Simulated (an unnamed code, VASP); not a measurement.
# BaTiO3 in two plane-wave programs

One calculation is typed for both programs; each brings its own data sets. How far apart do they land? Of the first pair: The structure shown is the start of the unnamed-code relaxation below; VASP solves that cell, so the two are compared at the walk's first step.

Method: plane waves, with VASP 6.6.1 beside it; LDA, in the unnamed code.

## (1) Set-up

Symmetry: P4mm, No. 99, tetragonal system. Conventional cell: a = 3.770 Å, b = 3.770 Å, c = 4.162 Å, α = 90.00°, β = 90.00°, γ = 90.00°. Nearest to O lie 2 Ti at 1.82 to 2.35 Å and 4 Ba at 2.67 Å. Nearest to O lie 2 Ti at 1.90 Å and 4 Ba at 2.71 to 2.91 Å. Nearest to Ti lie 6 O at 1.82 to 2.35 Å. Nearest to Ba lie 12 O at 2.67 to 2.91 Å. Farther neighbours and most contacts between anions are not listed.

## (2) the unnamed code: relaxation, LDA

The unnamed code runs on its PAW soft_1 files.

The two programs are compared at the cell with which this relaxation starts, whose forces are those of its first step.

File input.yaml:

```yaml
crystal:
  lattice:
    - [3.7698919158, 0.0, 0.0]
    - [0.0, 3.7698919158, 0.0]
    - [0.0, 0.0, 4.1621485154]
  atoms:
    - { symbol: O, position: [0.5, 0.5, 0.0359838543] }
    - { symbol: O, position: [0.5, 0.0, 0.5225887177] }
    - { symbol: O, position: [0.0, 0.5, 0.5225887177] }
    - { symbol: Ti, position: [0.5, 0.5, 0.472091025] }
    - { symbol: Ba, position: [0.0, 0.0, -0.0102523148] }
kpoints:
  mp_grid: { grid: [8, 8, 8] }
hamiltonian:
  xc: lda
  pseudopotentials: { kind: paw, paw: { folder: soft_1 }, xc_functional: pbe }
scf:
  occupations: { method: fixed }
output:
  forces: true
  stress: true
  eigenvalues: true
relax:
  adjacent_minimum: "off"
  f_tol: 0.001
  max_steps: 60
  cell: { stress_tol: 0.01, fix: [a, b, gamma] }
```

On the command line:

```sh
> dft run input.yaml --threads 8 --pin off --max-ram 20480MiB --backend cpu --events-out ev --progress --plain --runs-dir out
```

Numbers of over 12 decimals in the logs are rounded to 6 here.

Log:

```text
Engine: dft, aarch64-unknown-linux-gnu
Pseudopotentials: kind: paw
Pseudopotential: O, paw, valence charge 6, recommended cutoff 420 eV (normal), soft_1/O.paw
Pseudopotential: Ti, paw, valence charge 12, recommended cutoff 420 eV (normal), soft_1/Ti.paw
Pseudopotential: Ba, paw, valence charge 10, recommended cutoff 420 eV (normal), soft_1/Ba.paw
Functional definition: SPW92
  exchange = slater_x
  correlation = pw_c
Crystal: 5 atoms, lattice volume = 59.153 Å³
Basis set: ecut = 420 eV, 1165 PW (Γ)
Bands: 25, of which v1, the nominal top of the filled ones, is band 20 counted from 1 (19 counted from 0)
Symmetry: 8 space group operations
Space group: P4mm (ITA 99), of the structure as read, at distance tolerance 3.9e-5 Å
k-points: 75 of 512 (time reversal used)
Non-local potential: O, projectors of the file, l = 0: 2, l = 1: 2, l = 2: 1
Non-local potential: Ti, projectors of the file, l = 0: 3, l = 1: 2, l = 2: 3, l = 3: 1
Non-local potential: Ba, projectors of the file, l = 0: 3, l = 1: 2, l = 2: 2, l = 3: 2
PAW form: soft (Blöchl's): semilocal exchange-correlation on the pseudo side does not see the compensation charge
PAW frozen core: O, regenerated for the run's functional, and the local potential with it (the file was generated under x = pbe(κ = 0.804, μ = 0.219515), c = pbe(β = 0.066725))
PAW frozen core: Ti, regenerated for the run's functional, and the local potential with it (the file was generated under x = pbe(κ = 0.804, μ = 0.219515), c = pbe(β = 0.066725))
PAW frozen core: Ba, regenerated for the run's functional, and the local potential with it (the file was generated under x = pbe(κ = 0.804, μ = 0.219515), c = pbe(β = 0.066725))
PAW one-centre angular grid: O, 110 points (default); XC on 64 Gauss nodes
PAW one-centre angular grid: Ti, 590 points (default); XC on 64 Gauss nodes
PAW one-centre angular grid: Ba, 194 points (default); XC on 64 Gauss nodes
Initial density: superposition of atomic densities (chi_scale 0.1, normalization cell, long waves kept (reshape's long-wave potential 0.00 eV rms))
Initial wavefunctions: pseudopotential atomic-orbital guess
Functional: x = slater, c = lda
SCF iter   1: F=—  HF=-9904.808532 eV  |F-HF|=—  |Δ(HF+E_count)|=         —  Δρ=5.10e-2  dr2=1.60e0  ethr=3.10e-3  ⟨swp⟩=4.9  Hψ=7292  notcnv=0  defer=153
preconditioner: auto → Resta (q_TF=auto, 2.556 Å⁻¹)  ε∞=5.3  [insulator: Δε(μ)=2.176 eV  Ē_g=13.214 eV  n_scr=18 (ndim 8)  ℏωp=27.3 eV  f_vac=0.000  ε∞_Penn≈5.3]
SCF iter   2: F=—  HF=-9904.511948 eV  |F-HF|=—  |Δ(HF+E_count)|=   2.97e-1  Δρ=2.42e-2  dr2=4.13e-1  ethr=3.10e-3  ⟨swp⟩=2.8  Hψ=3565  notcnv=0  defer=109
SCF iter   3: F=—  HF=-9904.421446 eV  |F-HF|=—  |Δ(HF+E_count)|=   9.05e-2  Δρ=6.61e-3  dr2=2.71e-2  ethr=1.03e-3  ⟨swp⟩=2.0  Hψ=3197  notcnv=0  defer=178
SCF iter   4: F=—  HF=-9904.417178 eV  |F-HF|=—  |Δ(HF+E_count)|=   4.27e-3  Δρ=5.62e-3  dr2=1.70e-2  ethr=6.77e-5  ⟨swp⟩=2.1  Hψ=3081  notcnv=0  defer=177
SCF iter   5: F=—  HF=-9904.413954 eV  |F-HF|=—  |Δ(HF+E_count)|=   3.22e-3  Δρ=1.45e-3  dr2=1.11e-3  ethr=4.26e-5  ⟨swp⟩=2.0  Hψ=2837  notcnv=0  defer=196
SCF iter   6: F=—  HF=-9904.413917 eV  |F-HF|=—  |Δ(HF+E_count)|=   3.66e-5  Δρ=2.34e-4  dr2=3.00e-5  ethr=2.79e-6  ⟨swp⟩=2.0  Hψ=2629  notcnv=0  defer=215
SCF iter   7: F=—  HF=-9904.413914 eV  |F-HF|=—  |Δ(HF+E_count)|=   3.72e-6  Δρ=6.05e-5  dr2=1.78e-6  ethr=7.49e-8  ⟨swp⟩=2.8  Hψ=3123  notcnv=0  defer=84
SCF iter   8: F=—  HF=-9904.413913 eV  |F-HF|=—  |Δ(HF+E_count)|=   1.55e-7  Δρ=4.22e-5  dr2=9.70e-7  ethr=4.45e-9  ⟨swp⟩=2.0  Hψ=2920  notcnv=0  defer=84
SCF iter   9: F=-9904.413913 eV  HF=-9904.413913 eV  |F-HF|=4.26e-8  |Δ(HF+E_count)|=   1.80e-7  Δρ=9.07e-6  dr2=6.18e-8  ethr=2.50e-10  ⟨swp⟩=9.2  Hψ=10627  notcnv=0
SCF 1 converged in 9 iterations: F = -9904.413913 eV  dr2 = 6.18e-8
  greatest PAW one-centre occupation: 0.998 electrons in one spin orbital (limit 2), on the Ti atom at site 3 (counted from 0), in its partial waves of l = 0
relax step   1: F+E_penalty+E_count = -9904.41391320 eV  Δ(F+E_penalty+E_count) = +0.000e0 eV  max|allowed force component| = 7.764e-2 eV/Å  Δτ_max = 0.0000 Å  P = +11.874 GPa  Ω = 59.153 Å³  fix = [a, b, gamma]  reactions: a +16.540, b +16.540 GPa  (9 SCF iters, dr2 threshold 1.00e-7 eV, accepted)
[...]
relax step  12: F+E_penalty+E_count = -9904.42603054 eV  Δ(F+E_penalty+E_count) = -6.098e-4 eV  max|allowed force component| = 8.504e-4 eV/Å  Δτ_max = 0.0000 Å  P = +8.536 GPa  Ω = 60.730 Å³  fix = [a, b, gamma]  reactions: a +12.795, b +12.795 GPa  stress off target by 1.90e-2 GPa on what of the cell is left free  SCF on the basis re-selected at this cell (its energy is not comparable with the rows above)  (7 SCF iters)
[...]
relax step  13: F+E_penalty+E_count = -9904.42599835 eV  Δ(F+E_penalty+E_count) = +3.219e-5 eV  max|allowed force component| = 7.023e-4 eV/Å  Δτ_max = 0.0002 Å  P = +8.516 GPa  Ω = 60.740 Å³  energy of the carried Pulay correction = -3.272e-5 eV  fix = [a, b, gamma]  reactions: a +12.773, b +12.773 GPa  (5 SCF iters, dr2 threshold 9.00e-10 eV, accepted)
[...]
relax step  14: F+E_penalty+E_count = -9904.42601366 eV  Δ(F+E_penalty+E_count) = -1.531e-5 eV  max|allowed force component| = 6.950e-4 eV/Å  Δτ_max = 0.0000 Å  P = +8.516 GPa  Ω = 60.740 Å³  fix = [a, b, gamma]  reactions: a +12.773, b +12.773 GPa  stress off target by 2.78e-3 GPa on what of the cell is left free  SCF on the basis re-selected at this cell (its energy is not comparable with the rows above)  (5 SCF iters)
basis re-selected at this cell: Δ(F+E_penalty+E_count) = -1.531e-5 eV, ΔP = +0.000 GPa vs the last step (what re-selecting the basis moved, of the pressure what is left beyond the Pulay correction that the steps carried, after the strain that the cell walked since its last selection, with what the two solves' SCF thresholds leave and, on support functions, any second-order correction that the steps lacked; it is no m [...]
SCF converged after 5 iterations
Free energy (F): -9904.426014 eV
Harris-Foulkes:  -9904.426014 eV  (|F-HF|=1.82e-12)
Internal energy: -9904.426014 eV  (E = F + TS)
E sigma→0 (E₀):  -9904.426014 eV
Fermi energy:    11.085543 eV
--- Per-component energies (eV) ---
  E_band       = -117.743427
  E_kinetic    = 952.012446
  E_local      = -2165.992869  (includes V_loc(G=0)·N_el)
  E_nonlocal   = 322.868331
  E_hartree    = 838.200379
  E_xc         = -528.495683
  E_vxc        = -552.467801  (∫ρ·V_xc dr)
  E_paw        = -6475.490330  (= ΣΔE_a)
  E_vpaw       = -350.566615  (= ΣTr[D̂ρ^β])
  E_aug_tail   = 0.002311  (compensation charges beyond the density's cutoff)
  E_ewald      = -2848.429834
  E_core_change = 0.899235  (= ΣΔE_core)
  E_smearing   = -0.000000  (= −TS)
  E_closure    = 0.000000  (closes the sum)
  Σ components = -9904.426014   (vs F -9904.426014, Δ=0.00e0)
--- Forces (eV/Å), atoms counted from 1 ---
  atom   1  O     -0.00000000     0.00000000    -0.00056503
  atom   2  O     -0.00000000    -0.00000000     0.00023675
  atom   3  O      0.00000000     0.00000000     0.00023675
  atom   4  Ti    -0.00000000     0.00000000     0.00069410
  atom   5  Ba     0.00000000     0.00000000    -0.00060695
  max |Σ_I F_I| component: 4.38e-6 eV/Å
--- Stress (GPa, compression-positive) ---
       12.773314       0.000000       0.000000
        0.000000      12.773314       0.000000
        0.000000       0.000000       0.002777
  P = ⅓ Tr σ = 8.5165 GPa (85.165 kbar)
--- Band table (eV; the first three rows and the last of 75) ---
  k-point 0: bands = [... 16 lower, 9.2158, 9.7511, 10.3433, 10.3433, 13.0207, 13.9477, 13.9477, 15.1179, ... 1 higher]
  k-point 1: bands = [... 16 lower, 9.1626, 9.5658, 10.3492, 10.3492, 13.0321, 14.0650, 14.0650, 15.3371, ... 1 higher]
  k-point 2: bands = [... 16 lower, 9.0445, 9.1614, 10.3559, 10.3559, 13.0599, 14.3501, 14.3501, 15.8456, ... 1 higher]
  k-point 74: bands = [... 16 lower, 8.5541, 10.2473, 10.2473, 11.0855, 15.3443, 15.3443, 15.7681, 17.2199, ... 1 higher]
--- Relaxed structure (11 steps of the walk, 11 accepted, 3 SCFs on fresh bases) ---
  F+E_penalty+E_count = -9904.42601366 eV   max|allowed force component| = 6.950e-4 eV/Å   (the final SCF, on the basis selected at the relaxed cell)
  cell:  # Å, volume = 60.7401 Å³
    - [3.7698919158, 0, 1.965425604626698e-17]
    - [0, 3.7698919158, 0]
    - [2.169927797701918e-17, 0, 4.273834]
  atoms:
    - { symbol: O, position: [0.500000, 0.500000, 0.043665] }
    - { symbol: O, position: [0.500000, 0, 0.526717] }
    - { symbol: O, position: [8.855954454106027e-19, 0.500000, 0.526717] }
    - { symbol: Ti, position: [0.500000, 0.500000, 0.464601] }
    - { symbol: Ba, position: [-1.8121705965859865e-18, 0, -0.018700] }
```

Wall time 25 s (8 threads of Arm Neoverse V2, shared host); peak memory 0.55 GiB.

The column dr2 measures how far the density is from self-consistency, as an energy; F and HF (Harris–Foulkes) agree once it is small.

## (3) VASP: single point, LDA, start cell, pair 1

The same cell, functional (in two slightly different forms) and mesh now go to VASP, with its own data sets.

Lines of VASP's logs that name or quote its potential files are left out.

File INCAR:

```
SYSTEM = BaTiO3
PREC = Accurate
ENCUT = 520
EDIFF = 1E-06
NELM = 120
ISMEAR = 0
SIGMA = 0.01
LREAL = .FALSE.
ALGO = Normal
GGA = CA
NBANDS = 26
LASPH = .TRUE.
LORBIT = 11
LWAVE = .FALSE.
LCHARG = .FALSE.
ISIF = 2
GGA_COMPAT = .FALSE.
EFERMI = MIDGAP
KPAR = 2
```

File POSCAR:

```
BaTiO3
1.0
    3.7698920000      0.0000000000      0.0000000000
    0.0000000000      3.7698920000      0.0000000000
    0.0000000000      0.0000000000      4.1621490000
O Ti Ba
3 1 1
Direct
    0.5000000000      0.5000000000      0.0359838151
    0.5000000000      0.0000000000      0.5225886916
    0.0000000000      0.5000000000      0.5225886916
    0.5000000000      0.5000000000      0.4720909799
    0.0000000000      0.0000000000      0.9897476039
```

File KPOINTS:

```
Automatic mesh
0
Gamma
8 8 8
0 0 0
```

PAW data sets: O, Ti_sv and Ba_sv (LDA family, release 64).

On the command line:

```sh
> mpirun -np 2 vasp_std
```

Log:

```text
[banner, memory and clock lines left out]
running    2 mpi-ranks, on    1 nodes
 distrk:  each k-point on    1 cores,    2 groups
 distr:  one band on    1 cores,    1 groups

 POSCAR found type information on POSCAR O TiBa
 POSCAR found :  3 types and       5 ions
 LDA part: xc-table for (Slater(with rela. corr.)+CA(PZ))
 , standard interpolation
 POSCAR, INCAR and KPOINTS ok, starting setup
 FFT: planning ... GRIDC
 FFT: planning ... GRID_SOFT
 FFT: planning ... GRID
 WAVECAR not read
 entering main loop
       N       E                     dE             d eps       ncg     rms          rms(c)
DAV:   1     0.447776268320E+03    0.44778E+03   -0.21302E+04  3908   0.169E+03
DAV:   2    -0.631520274504E+01   -0.45409E+03   -0.43784E+03  4590   0.464E+02
DAV:   3    -0.518280825493E+02   -0.45513E+02   -0.45121E+02  5476   0.142E+02
DAV:   4    -0.538430385182E+02   -0.20150E+01   -0.20119E+01  5818   0.266E+01
DAV:   5    -0.538900042442E+02   -0.46966E-01   -0.46955E-01  5402   0.332E+00    0.261E+01
DAV:   6    -0.440352738303E+02    0.98547E+01   -0.59656E+01  5634   0.768E+01    0.108E+01
DAV:   7    -0.440129401667E+02    0.22334E-01   -0.10110E+01  5382   0.247E+01    0.798E+00
DAV:   8    -0.438792499457E+02    0.13369E+00   -0.10378E+00  5252   0.105E+01    0.239E+00
DAV:   9    -0.438852152144E+02   -0.59653E-02   -0.19385E-01  4834   0.331E+00    0.926E-01
DAV:  10    -0.438781023124E+02    0.71129E-02   -0.87631E-02  5356   0.259E+00    0.444E-01
DAV:  11    -0.438758052314E+02    0.22971E-02   -0.14539E-02  5758   0.877E-01    0.932E-02
DAV:  12    -0.438756956927E+02    0.10954E-03   -0.94494E-04  4654   0.296E-01    0.435E-02
DAV:  13    -0.438756671458E+02    0.28547E-04   -0.29834E-04  5838   0.169E-01    0.296E-02
DAV:  14    -0.438756622114E+02    0.49344E-05   -0.38110E-05  5046   0.481E-02    0.150E-02
DAV:  15    -0.438756598589E+02    0.23526E-05   -0.17016E-05  5154   0.286E-02    0.338E-03
DAV:  16    -0.438756598196E+02    0.39230E-07   -0.59208E-07  2382   0.611E-03
   1 F= -.43875660E+02 E0= -.43875660E+02  d E =0.000000E+00
```

Hardware: 2 MPI ranks of Intel Xeon Platinum 8375C at 2.90GHz (Ice Lake), shared host.

OUTCAR, selected parts (step 3):

```text
ion  position               nearest neighbor table
   1  0.500  0.500  0.036-   4 1.82   4 2.35   5 2.67   5 2.67   5 2.67   5 2.67
   2  0.500  0.000  0.523-   4 1.90   4 1.90   5 2.71   5 2.71   5 2.91   5 2.91
   3  0.000  0.500  0.523-   4 1.90   4 1.90   5 2.71   5 2.71   5 2.91   5 2.91
   4  0.500  0.500  0.472-   1 1.82   2 1.90   3 1.90   2 1.90   3 1.90   1 2.35   5 3.34   5 3.34
                             5 3.34   5 3.34   5 3.43   5 3.43   5 3.43   5 3.43
   5  0.000  0.000  0.990-   1 2.67   1 2.67   1 2.67   1 2.67   3 2.71   3 2.71   2 2.71   2 2.71
                             2 2.91   3 2.91   3 2.91   2 2.91   4 3.34   4 3.34   4 3.34   4 3.34

  LATTYP: Found a simple tetragonal cell.
 ALAT       =     3.7698920000
 C/A-ratio  =     1.1040499303

 Subroutine GETGRP returns: Found  8 space group operations
 (whereof  8 operations were pure point group operations)

The static configuration has the point symmetry C_4v.

 Found     75 irreducible k-points:

   k-points           NKPTS =     75   k-points in BZ     NKDIM =     75   number of bands    NBANDS=     26

   dimension x,y,z NGX =    28 NGY =   28 NGZ =   32
   dimension x,y,z NGXF=    56 NGYF=   56 NGZF=   64

   ENCUT  =  520.0 eV  38.22 Ry    6.18 a.u.   7.01  7.01  7.74*2*pi/ulx,y,z

   NELECT =      40.0000    total number of electrons

 k-points in reciprocal lattice and weights: Automatic mesh
   0.00000000  0.00000000  0.00000000       0.002
   0.12500000  0.00000000  0.00000000       0.008
   0.25000000  0.00000000  0.00000000       0.008
   0.37500000  0.00000000  0.00000000       0.008
   0.50000000  0.00000000  0.00000000       0.004
   0.12500000  0.12500000  0.00000000       0.008
   0.25000000  0.12500000  0.00000000       0.016
   0.37500000  0.12500000  0.00000000       0.016
   0.50000000  0.12500000  0.00000000       0.008
[...]
0.50000000  0.37500000  0.50000000       0.008
   0.50000000  0.50000000  0.50000000       0.002

 average (electrostatic) potential at core
       1 -70.2544       2 -70.2344       3 -70.2344       4 -75.7128       5 -31.2447

 E-fermi :   5.4260

 k-point     1 :       0.0000    0.0000    0.0000
  band No.  band energies     occupation
    ...
     16       2.7802      2.00000
     17       2.7802      2.00000
     18       3.4813      2.00000
     19       3.8364      2.00000
     20       3.8364      2.00000
     21       6.3627      0.00000
     22       7.0467      0.00000
     23       7.0467      0.00000
     24       8.5897      0.00000
     25       9.1564      0.00000
    ...

 k-point     2 :       0.1250    0.0000    0.0000
  band No.  band energies     occupation
    ...
     16       2.5515      2.00000
     17       2.7175      2.00000
     18       3.2924      2.00000
     19       3.6077      2.00000
     20       3.7586      2.00000
     21       6.7498      0.00000
     22       7.0357      0.00000
     23       7.0746      0.00000
     24       8.9801      0.00000
     25       9.2021      0.00000
    ...

 k-point     3 :       0.2500    0.0000    0.0000
  band No.  band energies     occupation
    ...
     16       2.0933      2.00000
     17       2.3911      2.00000
     18       2.9094      2.00000
     19       3.1965      2.00000
     20       3.4155      2.00000
     21       7.0869      0.00000
     22       7.4770      0.00000
     23       7.5753      0.00000
     24       9.2095      0.00000
     25       9.9972      0.00000
    ...

  Total        7.2393099      7.2393099      1.9070274      0.0000000     -0.0000000      0.0000000
  in kB      196.0795545    196.0795545     51.6525855      0.0000000     -0.0000000      0.0000000
  external PRESSURE =     147.9372315 kB  Pullay stress =       0.0000000 kB

  energy-cutoff  :      520.00
  volume of cell :       59.15
      direct lattice vectors                 reciprocal lattice vectors
     3.769892000  0.000000000  0.000000000     0.265259588  0.000000000  0.000000000
     0.000000000  3.769892000  0.000000000     0.000000000  0.265259588  0.000000000
     0.000000000  0.000000000  4.162149000     0.000000000  0.000000000  0.240260500

 POSITION                                       TOTAL-FORCE (eV/Angst)
 -----------------------------------------------------------------------------------
      1.88495      1.88495      0.14977         0.000000     -0.000000     -0.162753
      1.88495      0.00000      2.17509         0.000000     -0.000000      0.016731
      0.00000      1.88495      2.17509         0.000000     -0.000000      0.016731
      1.88495      1.88495      1.96491         0.000000      0.000000      0.045804
      0.00000      0.00000      4.11948         0.000000     -0.000000      0.083487
 -----------------------------------------------------------------------------------
    total drift:                                0.000000      0.000000     -0.001141

  FREE ENERGIE OF THE ION-ELECTRON SYSTEM (eV)
  ---------------------------------------------------
  free  energy   TOTEN  =       -43.8756598196 eV

  energy  without entropy=      -43.8756598196  energy(sigma->0) =      -43.87565982

 total charge
# of ion       s       p       d       tot
------------------------------------------
    1        1.560   3.477   0.000   5.038
    2        1.560   3.505   0.000   5.065
    3        1.560   3.505   0.000   5.065
    4        2.257   6.353   1.935  10.545
    5        2.014   5.653   0.410   8.076
--------------------------------------------------
tot          8.951  22.493   2.344  33.788

[... 3 further parts left out ...]
```

This run has no spin polarisation, so a moment on Ti, if there is one, isn't seen. Harder data sets than Ba_sv exist (the GW ones), and pressures, volumes and forces can shift noticeably with them.

## (4) Differences

Known differences besides the potentials themselves: the two LDA forms differ slightly; fixed occupations in the unnamed code, narrow Gaussian smearing in VASP; the cutoff is 420 eV in the unnamed code and 520 eV in VASP; VASP's log shows a relativistic correction to its local exchange, the unnamed code's none. Total energies have different zeros and are not compared.

Forces (eV/Å; atoms numbered as in POSCAR):

| atom | unnamed code x, y, z | VASP x, y, z |
| --- | --- | --- |
| O1 | 0.000, 0.000, -0.078 | 0.000, 0.000, -0.163 |
| O2 | 0.000, 0.000, 0.056 | 0.000, 0.000, 0.017 |
| O3 | 0.000, 0.000, 0.056 | 0.000, 0.000, 0.017 |
| Ti4 | 0.000, 0.000, -0.047 | 0.000, 0.000, 0.046 |
| Ba5 | 0.000, 0.000, 0.012 | 0.000, 0.000, 0.083 |

The forces differ by 40 meV/Å r.m.s., which is 81.6 % of the r.m.s. force of 0.049 eV/Å (both taken over all components).

## (5) the unnamed code: relaxation, LDA

This run makes the geometry at which the two programs are then compared. The cell compared in this pair holds 60.74 Å³, against 59.15 Å³ for the pair before.

The structure compared here is the end of the unnamed-code relaxation.

This is the run of step 2 again, met here at its other cell.

[end of part 1 of 2]

[Lines on the potential files, build, host, timing and source positions are cut from VASP's logs without a mark.]

[Logs are printed without paths, hosts, clocks, repeated set-up lines and the standing remarks that a program may print on its own settings, such as how far it seeks lower states.]

[Hosts, paths, dates, database ids (printed as entryN), source tags and the programs' standing remarks are cut or masked in the printed files.]

[VASP runs that did not converge can be left out without a line of their own.]
